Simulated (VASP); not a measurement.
## YbH3 under changes of volume

One of the cells (9.015 Å³/atom); the others are scaled copies at fixed shape and fractional positions:

```xyz
4
Lattice="0.0000 2.6222 2.6222 2.6222 0.0000 2.6222 2.6222 2.6222 0.0000" Properties=species:S:1:pos:R:3 pbc="T T T"
Yb    0.0000    0.0000    0.0000
H     2.6222    2.6222    2.6222
H     1.3111    1.3111    1.3111
H     3.9333    3.9333    3.9333
```

The cell comes from a database or a generator and needn't be the stable form of this composition.

```yaml
Program: VASP 6.6.1
Functional: PBE
Potentials_or_basis: VASP PAW PBE potentials, release 64 (Yb, H)
Cutoff: 520 eV
k_mesh: 9 × 9 × 9
Occupations: fermi-dirac, width 0.05 eV
Spin: collinear spin, ferromagnetic start
Starting_moments: "[1.0, 0.0, 0.0, 0.0] μB"
```

```tsv
volume (Å³/atom)	energy over the lowest point (meV/atom)	pressure (GPa)
8.308	0.00	-1.0
8.485	1.92	-2.7
8.662	5.53	-4.1
9.015	17.20	-6.8
9.192	?	?
9.369	33.85	-8.7
```

What does the run at 9.192 Å³/atom give?

Energy over the lowest point 24.97 meV/atom; pressure -7.7 GPa.

Worked out: A Birch-Murnaghan fit of order 3 (a polynomial in V^(-2/3)) to the other rows has its minimum at 8.22 Å³/atom, just outside them, with B0 = V·E''(V) = 85 GPa and B' = 4.1. It gives 24.97 meV/atom at 9.192 Å³/atom, against the run's 24.97, and -dE/dV = -7.6 GPa, against -7.7.

Energies are extrapolated to zero smearing.

Caveats: without U or exact exchange the f levels are misplaced, which can close gaps and shift moments and volumes.

Time and hardware: 6 timed runs behind this (PBE equation of state; inputs of 4 atoms) took 87 s to 1.8 min of wall time each (median 99 s), on one MPI rank of Intel Xeon Platinum 8488C (Sapphire Rapids). Launch command: `mpirun -np 1 vasp_std > vasp.out`. The hosts were shared with other jobs.
